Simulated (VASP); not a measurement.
## Ta7P8 (a cell with a defect): single point with PBE

Ta7P8 (a cell with a defect):

```
CELL_PARAMETERS angstrom
0.00000 6.59914 0.00000
6.59914 0.00000 0.00000
1.64979 1.64979 -5.64296
ATOMIC_POSITIONS crystal
Ta 0.97057 0.96502 0.11325
Ta 0.94597 0.13248 0.60271
Ta 0.98233 0.47356 0.07932
Ta 0.36526 0.58651 0.59273
Ta 0.47580 0.96093 0.10257
Ta 0.48107 0.48163 0.07554
Ta 0.84442 0.60095 0.59198
P 0.26949 0.25070 0.91504
P 0.15398 0.45544 0.38306
P 0.26947 0.78439 0.89367
P 0.15403 0.88214 0.43788
P 0.75897 0.25653 0.93688
P 0.65291 0.37172 0.42380
P 0.77599 0.77416 0.91856
P 0.63505 0.90361 0.44270
```

| Property | Result |
| --- | --- |
| Program | VASP 6.6.1 |
| Task | single point |
| Functional | PBE |
| Potentials or basis | VASP PAW PBE potentials, release 64 (Ta_pv, P) |
| Cutoff | 520 eV |
| k mesh | 2 × 2 × 3 |
| Occupations | fermi-dirac, width 0.1 eV |
| Spin | no spin polarisation |
| Dipole correction | no |
| Further INCAR settings | ALGO = Normal; EDIFF = 1e-06; NBANDS = 72 |

| Item | Value |
| --- | --- |
| Pressure | 5.7 GPa |
| Largest force | 3.604 eV/Å |
| Band gap on the k mesh | none (metal or under the smearing width) |

Forces on the atoms (eV/Å):
```
Ta   0.237  0.192  0.238
Ta  -0.942 -3.346  0.950
Ta   0.040  0.316 -0.093
Ta   0.148  0.194 -0.031
Ta   0.110  0.198  0.147
Ta   0.173  0.134 -0.181
Ta   0.227  0.298 -0.016
P    0.207  0.327  0.034
P   -0.602  0.184 -0.460
P   -0.095  0.123 -0.112
P   -0.017  0.319  0.157
P    0.310  0.171 -0.147
P    0.000  0.383 -0.288
P    0.003  0.206 -0.225
P    0.200  0.300  0.028
```

Stress tensor (GPa, compression positive):
```
 6.87 -1.23 -0.84
-1.23  3.19  3.39
-0.84  3.39  7.18
```

Levels at points of the mesh, in eV from the Fermi level:
| k point | band 55 | band 56 | band 57 | band 58 | band 59 | band 60 | band 61 | band 62 |
| --- | --- | --- | --- | --- | --- | --- | --- | --- |
| (0.00, 0.00, 0.00) | -1.14 | -0.73 | -0.54 | -0.26 | 0.02 | 0.49 | 0.65 | 0.92 |
| (0.50, 0.00, 0.00) | -0.97 | -0.72 | -0.49 | -0.44 | -0.20 | 0.47 | 0.84 | 0.90 |
| (0.00, 0.50, 0.00) | -1.11 | -0.64 | -0.47 | -0.34 | -0.22 | 0.24 | 0.33 | 0.69 |
| (0.50, 0.50, 0.00) | -0.80 | -0.62 | -0.55 | -0.39 | -0.03 | 0.19 | 0.47 | 0.75 |

Run time: 2.1 min on 1 thread of Intel(R) Xeon(R) 6975P-C (Granite Rapids), with other jobs on the host, peak memory 0.38 GiB.

Caveat: the k mesh is coarse (spacing up to 0.50 Å⁻¹), so the values aren't converged. The run has no spin-orbit coupling, so splittings on Ta are missing.
